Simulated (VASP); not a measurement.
# BW2 (I4/mcm) in VASP: further runs

Runs on BW2. Level: PBEsol. Tasks: single point.

Program: VASP 6.6.1. These are calculated values, not measurements. Logs are shortened: lines on timing, memory, paths and dates and some standing lists are left out, and cuts for length are marked.

**1. The cell of the first run**

Symmetry: I4/mcm, No. 140, tetragonal system. The conventional cell has a = 5.501 Å, b = 5.501 Å, c = 4.846 Å, α = 90.00°, β = 90.00°, γ = 90.00°. B (site symmetry 422) has 8 W at 2.37 Å and 2 B at 2.42 Å within 3.1 Å. W (site symmetry m2m) has 4 B at 2.37 Å and 11 W at 2.65 to 3.06 Å within 3.1 Å.

**2. Single point, PBEsol (uniaxial strain along c: +2.0 %, then relaxed in part)**

Input file INCAR:

```
PREC     = Accurate       # precision mode
ENCUT    = 520            # plane-wave cutoff, eV
EDIFF    = 1E-6           # SCF threshold, eV
ISMEAR   = 0              # smearing method
SIGMA    = 0.1            # smearing width, eV
LREAL    = False          # projectors in reciprocal space
LASPH    = True           # aspherical terms in the spheres
NELM     = 80             # most SCF steps
ALGO     = Fast           # electronic algorithm
ISIF     = 2              # what is computed and relaxed
LWAVE    = False          # write WAVECAR
LCHARG   = False          # write CHGCAR
GGA      = PS             # functional
NBANDS   = 74             # bands
```

Input file KPOINTS:

```
Automatic mesh
0
Gamma
  6 6 8
```

Input file POSCAR:

```
BW2
1.0
    5.5013938301      0.0000000000      0.0000000000
    0.0000000000      5.5013938301      0.0000000000
    0.0000000000      0.0000000000      4.8457103792
B W
4 8
Direct
    0.0000000000      0.0000000000      0.2500000000
    0.0000000000      0.0000000000      0.7500000000
    0.5000000000      0.5000000000      0.7500000000
    0.5000000000      0.5000000000      0.2500000000
    0.1705438689      0.6705438689      0.0000000000
    0.3294561311      0.1705438689      0.0000000000
    0.3294561311      0.8294561311      0.5000000000
    0.1705438689      0.3294561311      0.5000000000
    0.6705438689      0.1705438689      0.5000000000
    0.8294561311      0.6705438689      0.5000000000
    0.8294561311      0.3294561311      0.0000000000
    0.6705438689      0.8294561311      0.0000000000
```

Potentials or basis: VASP PAW PBE potentials, release 64 (B, W_sv).

Launch:

```sh
cat potpaw_PBE.64/B/POTCAR potpaw_PBE.64/W_sv/POTCAR > POTCAR
mpirun -np 1 vasp_std > vasp.out
```

OUTCAR:

```text
PREC = Accurate
   ENCUT = 520
   EDIFF = 1E-6
   ISMEAR = 0
   LREAL = False
   LASPH = True
   NELM = 80
   ISIF = 2
   GGA = PS

 ion  position               nearest neighbor table
   1  0.000  0.000  0.250-   5 2.37   6 2.37   7 2.37   8 2.37   9 2.37  10 2.37  11 2.37  12 2.37

   2  0.000  0.000  0.750-   5 2.37   6 2.37   7 2.37   8 2.37   9 2.37  10 2.37  11 2.37  12 2.37

   3  0.500  0.500  0.750-   5 2.37   6 2.37   7 2.37   8 2.37   9 2.37  10 2.37  11 2.37  12 2.37
[... 5 lines left out ...]
   6  0.329  0.171  0.000-   1 2.37   2 2.37   3 2.37   4 2.37  12 2.65   8 2.72   8 2.72   5 2.89
                            11 2.89   5 2.89  11 2.89   7 3.06   9 3.06   9 3.06   7 3.06
   7  0.329  0.829  0.500-   1 2.37   2 2.37   3 2.37   4 2.37   9 2.65   5 2.72   5 2.72  10 2.89
                             8 2.89   8 2.89  10 2.89   6 3.06  12 3.06  12 3.06   6 3.06
   8  0.171  0.329  0.500-   1 2.37   2 2.37   3 2.37   4 2.37  10 2.65   6 2.72   6 2.72   7 2.89
                             9 2.89   7 2.89   9 2.89   5 3.06  11 3.06  11 3.06   5 3.06
   9  0.671  0.171  0.500-   1 2.37   2 2.37   3 2.37   4 2.37   7 2.65  11 2.72  11 2.72   8 2.89
                            10 2.89  10 2.89   8 2.89   6 3.06  12 3.06  12 3.06   6 3.06
  10  0.829  0.671  0.500-   1 2.37   2 2.37   3 2.37   4 2.37   8 2.65  12 2.72  12 2.72   7 2.89
                             9 2.89   9 2.89   7 2.89  11 3.06  11 3.06   5 3.06   5 3.06
  11  0.829  0.329  0.000-   1 2.37   2 2.37   3 2.37   4 2.37   5 2.65   9 2.72   9 2.72  12 2.89
                             6 2.89  12 2.89   6 2.89  10 3.06  10 3.06   8 3.06   8 3.06
  12  0.671  0.829  0.000-   1 2.37   2 2.37   3 2.37   4 2.37   6 2.65  10 2.72  10 2.72  11 2.89
                             5 2.89  11 2.89   5 2.89   9 3.06   7 3.06   9 3.06   7 3.06

  LATTYP: Found a simple tetragonal cell.
 ALAT       =     5.5013938301
 C/A-ratio  =     0.8808150314

  Lattice vectors:

 A1 = (   5.5013938301,   0.0000000000,   0.0000000000)
 A2 = (   0.0000000000,   5.5013938301,   0.0000000000)
 A3 = (   0.0000000000,   0.0000000000,   4.8457103792)

Analysis of symmetry for initial positions (statically):
=====================================================================
 Subroutine PRICEL returns following result:

  LATTYP: Found a body centered tetragonal cell.
 ALAT       =     5.5013938301
 C/A-ratio  =     0.8808150314

  Lattice vectors:

 A1 = (  -2.7506969150,  -2.7506969151,  -2.4228551896)
 A2 = (   2.7506969150,   2.7506969151,  -2.4228551896)
 A3 = (   2.7506969150,  -2.7506969150,   2.4228551896)

   2 primitive cells build up your supercell.

 Routine SETGRP: Setting up the symmetry group for a
 simple tetragonal supercell.

 Subroutine GETGRP returns: Found 16 space group operations
 (whereof  8 operations were pure point group operations)
 out of a pool of 16 trial point group operations.

The static configuration has the point symmetry C_4h.
 The point group associated with its full space group is D_4h.

Analysis of symmetry for dynamics (positions and initial velocities):
=====================================================================
 Subroutine PRICEL returns following result:

  LATTYP: Found a body centered tetragonal cell.
 ALAT       =     5.5013938301
 C/A-ratio  =     0.8808150314

  Lattice vectors:

 A1 = (  -2.7506969150,  -2.7506969151,  -2.4228551896)
 A2 = (   2.7506969150,   2.7506969151,  -2.4228551896)
 A3 = (   2.7506969150,  -2.7506969150,   2.4228551896)

   2 primitive cells build up your supercell.

 Routine SETGRP: Setting up the symmetry group for a
 simple tetragonal supercell.

 Subroutine GETGRP returns: Found 16 space group operations
 (whereof  8 operations were pure point group operations)
 out of a pool of 16 trial point group operations.

The dynamic configuration has the point symmetry C_4h.
 The point group associated with its full space group is D_4h.

 Subroutine INISYM returns: Found 16 space group operations
 (whereof  8 operations are pure point group operations),
 and found     2 'primitive' translations

----------------------------------------------------------------------------------------

                                     Primitive cell

[... 36 lines left out ...]

  Cartesian coordinates                     Fractional coordinates (reciprocal lattice)
     0.030295353  0.000000000  0.000000000     0.166666667  0.000000000  0.000000000
     0.000000000  0.030295353  0.000000000     0.000000000  0.166666667  0.000000000
     0.000000000  0.000000000  0.025796011     0.000000000  0.000000000  0.125000000

  Length of vectors
     0.030295353  0.030295353  0.025796011

  Shift w.r.t. Gamma in fractional coordinates (k-lattice)
     0.000000000  0.000000000  0.000000000

 Subroutine IBZKPT returns following result:
 ===========================================

 Found     50 irreducible k-points:

 Following reciprocal coordinates:
            Coordinates               Weight
  0.000000  0.000000  0.000000      1.000000
  0.166667  0.000000  0.000000      4.000000
  0.333333  0.000000  0.000000      4.000000
  0.500000  0.000000  0.000000      2.000000
  0.166667  0.166667  0.000000      4.000000
  0.333333  0.166667  0.000000      8.000000
[... 16 lines left out ...]
  0.333333  0.000000  0.250000      8.000000
  0.500000  0.000000  0.250000      4.000000
 [... further k-points ...]
   k-points           NKPTS =     50   k-points in BZ     NKDIM =     50   number of bands    NBANDS=     74
   number of dos      NEDOS =    301   number of ions     NIONS =     12
   total plane-waves  NPLWV =  63504
   dimension x,y,z NGX =    42 NGY =   42 NGZ =   36
   dimension x,y,z NGXF=    84 NGYF=   84 NGZF=   72
   ions per type =               4   8
   NGX,Y,Z   is equivalent  to a cutoff of  12.69, 12.69, 12.35 a.u.
   NGXF,Y,Z  is equivalent  to a cutoff of  25.38, 25.38, 24.70 a.u.
 SYSTEM =  unknown system
   PREC   = accura    normal or accurate (medium, high low for compatibility)
   ISTART =      0    job   : 0-new  1-cont  2-samecut
   ICHARG =      2    charge: 1-file 2-atom 10-const
   ISPIN  =      1    spin polarized calculation?
   LNONCOLLINEAR =      F non collinear calculations
   LSORBIT =      F    spin-orbit coupling
   LASPH  =      T    aspherical Exc in radial PAW
   ENCUT  =  520.0 eV  38.22 Ry    6.18 a.u.  10.23 10.23  9.01*2*pi/ulx,y,z
   NELM   =     80;   NELMIN=  2; NELMDL= -5     # of ELM steps
   EDIFF  = 0.1E-05   stopping-criterion for ELM
   LREAL  =      F    real-space projection
   EDIFFG = 0.1E-04   stopping-criterion for IOM
   NSW    =      0    number of steps for IOM
   IBRION =     -1    ionic relax: 0-MD 1-quasi-New 2-CG
   NFREE  =      0    steps in history (QN), initial steepest desc. (CG)
   ISIF   =      2    stress and relaxation
   ISYM   =      2    0-nonsym 1-usesym 2-fastsym
   POTIM  = 0.5000    time-step for ionic-motion
   TEBEG  =    0.0;   TEEND  =   0.0 temperature during run
   PSTRESS=    0.0 pullay stress
   NELECT =     124.0000    total number of electrons
   NUPDOWN=      -1.0000    fix difference up-down
   EMIN   =  10.00;   EMAX   =-10.00  energy-range for DOS
   EFERMI =   0.00;   METHOD = LEGACY
   ISMEAR =     0;   SIGMA  =   0.10  broadening in eV -4-tet -1-fermi 0-gaus
   EFERMI_NEDOS =   21; number of points for ismear=-14 and -15
   IALGO  =     68    algorithm
   IMIX   =      4    mixing-type and parameters
     AMIX     =   0.40;   BMIX     =  1.00
     AMIX_MAG =   1.60;   BMIX_MAG =  1.00
  volume/ion in A,a.u.               =      12.22        82.47
  Fermi-wavevector in a.u.,A,eV,Ry     =   1.548036  2.925364 32.605216  2.396416
  Thomas-Fermi vector in A             =   2.653044
   LORBIT       =      0    0 simple, 1 ext, 2 COOP (PROOUT), +10 PAW based schemes
   GGA     = PS    functional components
   LHFCALC =     F    Hartree Fock is set to
   AEXX    =    0.0000 exact exchange contribution
   IVDW    =     0    specifies the selected vdW correction
   LEPSILON=     F    determine dielectric tensor
   LRPA    =     F    only Hartree local field effects (RPA)
 non-spin polarized calculation
 RMM-DIIS sequential band-by-band and
 Gauss-broadening in eV      SIGMA  =   0.10
  energy-cutoff  :      520.00
  volume of cell :      146.66
 maximum number of plane-waves:      3972
 NGX is ok and might be reduce to    42
   NGX = 21   NGY = 21   NGZ = 19

 number of electron     123.9999986 magnetization

 Free energy of the ion-electron system (eV)
  ---------------------------------------------------
  ext. energy  EPLUGINS =         0.00000000
  ---------------------------------------------------
  free energy    TOTEN  =      -142.12976838 eV

  energy without entropy =     -142.10144687  energy(sigma->0) =     -142.11560762

 E-fermi :  11.4008     XC(G=0): -13.7874

 val. band max:       11.3983202135   @ k =   0.3333   0.0000   0.0000
 cond. band min:      11.4129050655   @ k =   0.3333   0.0000   0.1250
 fundamental gap:      0.0145848520
 Fermi energy:        11.4008165818

 k-point     1 :       0.0000    0.0000    0.0000
  band No.  band energies     occupation
      1     -62.7517      2.00000
      2     -62.6632      2.00000
      3     -62.6632      2.00000
      4     -62.6612      2.00000
      5     -62.6582      2.00000
      6     -62.6235      2.00000
[... 1837 lines left out ...]
     73      14.3425      0.00000
     74      14.4525      0.00000

 [... further k-points ...]

------------------------ aborting loop because EDIFF is reached ----------------------------------------

  FORCE on cell =-STRESS in cart. coord.  units (eV):
  Direction    XX          YY          ZZ          XY          YZ          ZX
  --------------------------------------------------------------------------------------
  -------------------------------------------------------------------------------------
  Total        0.6514363      0.6514363     -5.5908650      0.0000000     -0.0000000      0.0000000
  in kB        7.1167158      7.1167158    -61.0782608      0.0000000     -0.0000000      0.0000000
  external PRESSURE =     -15.6149431 kB  Pullay stress =       0.0000000 kB

 VOLUME and BASIS-vectors are now :
 -----------------------------------------------------------------------------
  energy-cutoff  :      520.00
  volume of cell :      146.66
      direct lattice vectors                 reciprocal lattice vectors
     5.501393830  0.000000000  0.000000000     0.181772116  0.000000000  0.000000000
     0.000000000  5.501393830  0.000000000     0.000000000  0.181772116  0.000000000
     0.000000000  0.000000000  4.845710379     0.000000000  0.000000000  0.206368091

 POSITION                                       TOTAL-FORCE (eV/Angst)
 -----------------------------------------------------------------------------------
      0.00000      0.00000      1.21143         0.000000      0.000000      0.000000
      0.00000      0.00000      3.63428         0.000000     -0.000000      0.000000
      2.75070      2.75070      3.63428        -0.000000     -0.000000      0.000000
      2.75070      2.75070      1.21143         0.000000     -0.000000      0.000000
      0.93823      3.68893      0.00000         0.001113      0.001113      0.000000
      1.81247      0.93823      0.00000        -0.001113      0.001113      0.000000
      1.81247      4.56316      2.42286        -0.001113     -0.001113      0.000000
      0.93823      1.81247      2.42286         0.001113     -0.001113     -0.000000
      3.68893      0.93823      2.42286         0.001113      0.001113      0.000000
      4.56316      3.68893      2.42286        -0.001113      0.001113      0.000000
      4.56316      1.81247      0.00000        -0.001113     -0.001113     -0.000000
      3.68893      4.56316      0.00000         0.001113     -0.001113      0.000000
 -----------------------------------------------------------------------------------
    total drift:                                0.000000     -0.000000     -0.000000

  FREE ENERGIE OF THE ION-ELECTRON SYSTEM (eV)
  ---------------------------------------------------
  free  energy   TOTEN  =      -142.1297683775 eV

  energy  without entropy=     -142.1014468717  energy(sigma->0) =     -142.11560762
```

Wall time 5.7 min (1 thread of Intel Xeon 6975P-C (Granite Rapids), shared host); peak memory 0.49 GiB.

What came out:

| Quantity | Value |
| --- | --- |
| Free energy | -142.1298 eV |
| Pressure | -1.6 GPa |
| Band gap on the k mesh | zero (bands 62 and 63 overlap by 0.80 eV) |

Stress tensor (GPa, compression positive):
```
 0.71  0.00  0.00
 0.00  0.71  0.00
 0.00  0.00 -6.11
```

Caveat: the cell differs from its parent crystal (uniaxial strain along c: +2.0 %, then relaxed in part); the PAW data sets were made with another functional, which shifts forces and pressure a little; spin-orbit coupling is left out, which moves the levels of the heavy elements.

**3. Single point, PBEsol (uniaxial strain along c: +2.0 %)**

Input file INCAR:

```
ALGO = Fast
EDIFF = 1E-7
ENCUT = 520
GGA = PS
ISIF = 2
ISMEAR = 0
LASPH = True
LCHARG = False
LREAL = False
LWAVE = False
NBANDS = 74
NELM = 100
PREC = Accurate
SIGMA = 0.1
```

Input file KPOINTS:

```
k-points
0
Gamma
  6 6 8
```

Input file POSCAR:

```
BW2
1.0
    5.5085638178      0.0000000000      0.0000000000
    0.0000000000      5.5085638178      0.0000000000
    0.0000000000      0.0000000000      4.8457103792
B W
4 8
Direct
    0.0000000000      0.0000000000      0.2500000000
    0.0000000000      0.0000000000      0.7500000000
    0.5000000000      0.5000000000      0.7500000000
    0.5000000000      0.5000000000      0.2500000000
    0.1699262554      0.6699262554      0.0000000000
    0.3300737446      0.1699262554      0.0000000000
    0.3300737446      0.8300737446      0.5000000000
    0.1699262554      0.3300737446      0.5000000000
    0.6699262554      0.1699262554      0.5000000000
    0.8300737446      0.6699262554      0.5000000000
    0.8300737446      0.3300737446      0.0000000000
    0.6699262554      0.8300737446      0.0000000000
```

Potentials or basis: VASP PAW PBE potentials, release 64 (B, W_sv).

Launch:

```sh
cat potpaw_PBE.64/B/POTCAR potpaw_PBE.64/W_sv/POTCAR > POTCAR
mpirun -np 1 vasp_std > vasp.out
```

OUTCAR:

```text
EDIFF = 1E-7
   ENCUT = 520
   GGA = PS
   ISIF = 2
   ISMEAR = 0
   LASPH = True
   LREAL = False
   NELM = 100
   PREC = Accurate

 ion  position               nearest neighbor table
   1  0.000  0.000  0.250-   5 2.38   6 2.38   7 2.38   8 2.38   9 2.38  10 2.38  11 2.38  12 2.38

   2  0.000  0.000  0.750-   5 2.38   6 2.38   7 2.38   8 2.38   9 2.38  10 2.38  11 2.38  12 2.38

[... 2104 lines left out ...]
  external PRESSURE =     -25.0606371 kB  Pullay stress =       0.0000000 kB

 VOLUME and BASIS-vectors are now :
 -----------------------------------------------------------------------------
  energy-cutoff  :      520.00
  volume of cell :      147.04
      direct lattice vectors                 reciprocal lattice vectors
     5.508563818  0.000000000  0.000000000     0.181535521  0.000000000  0.000000000
     0.000000000  5.508563818  0.000000000     0.000000000  0.181535521  0.000000000
     0.000000000  0.000000000  4.845710379     0.000000000  0.000000000  0.206368091

 POSITION                                       TOTAL-FORCE (eV/Angst)
 -----------------------------------------------------------------------------------
      0.00000      0.00000      1.21143         0.000000     -0.000000     -0.000000
      0.00000      0.00000      3.63428         0.000000     -0.000000     -0.000000
      2.75428      2.75428      3.63428         0.000000     -0.000000     -0.000000
      2.75428      2.75428      1.21143         0.000000     -0.000000     -0.000000
      0.93605      3.69033      0.00000         0.093797      0.093797      0.000000
      1.81823      0.93605      0.00000        -0.093797      0.093797     -0.000000
      1.81823      4.57251      2.42286        -0.093797     -0.093797     -0.000000
      0.93605      1.81823      2.42286         0.093797     -0.093797     -0.000000
      3.69033      0.93605      2.42286         0.093797      0.093797      0.000000
      4.57251      3.69033      2.42286        -0.093797      0.093797      0.000000
      4.57251      1.81823      0.00000        -0.093797     -0.093797     -0.000000
      3.69033      4.57251      0.00000         0.093797     -0.093797      0.000000
 -----------------------------------------------------------------------------------
    total drift:                                0.000000      0.000000      0.000000

  FREE ENERGIE OF THE ION-ELECTRON SYSTEM (eV)
  ---------------------------------------------------
  free  energy   TOTEN  =      -142.1279702164 eV

  energy  without entropy=     -142.1004023616  energy(sigma->0) =     -142.11418629
```

It took 6.3 min on 1 thread of Intel Xeon 6975P-C (Granite Rapids), shared host; peak memory 0.49 GiB.

Results:

| Quantity | Value |
| --- | --- |
| Free energy | -142.1280 eV |
| Pressure | -2.5 GPa |
| Largest force | 0.133 eV/Å |
| Band gap on the k mesh | zero (bands 62 and 63 overlap by 0.79 eV) |

Forces in eV/Å, atoms in the order of the input:
```
B    0.000  0.000  0.000
B    0.000  0.000  0.000
B    0.000  0.000  0.000
B    0.000  0.000  0.000
W    0.094  0.094  0.000
W   -0.094  0.094  0.000
W   -0.094 -0.094  0.000
W    0.094 -0.094  0.000
W    0.094  0.094  0.000
W   -0.094  0.094  0.000
W   -0.094 -0.094  0.000
W    0.094 -0.094  0.000
```

Caveat: the cell differs from its parent crystal (uniaxial strain along c: +2.0 %); the PAW data sets were made with another functional, which shifts forces and pressure a little; spin-orbit coupling is left out, which moves the levels of the heavy elements.
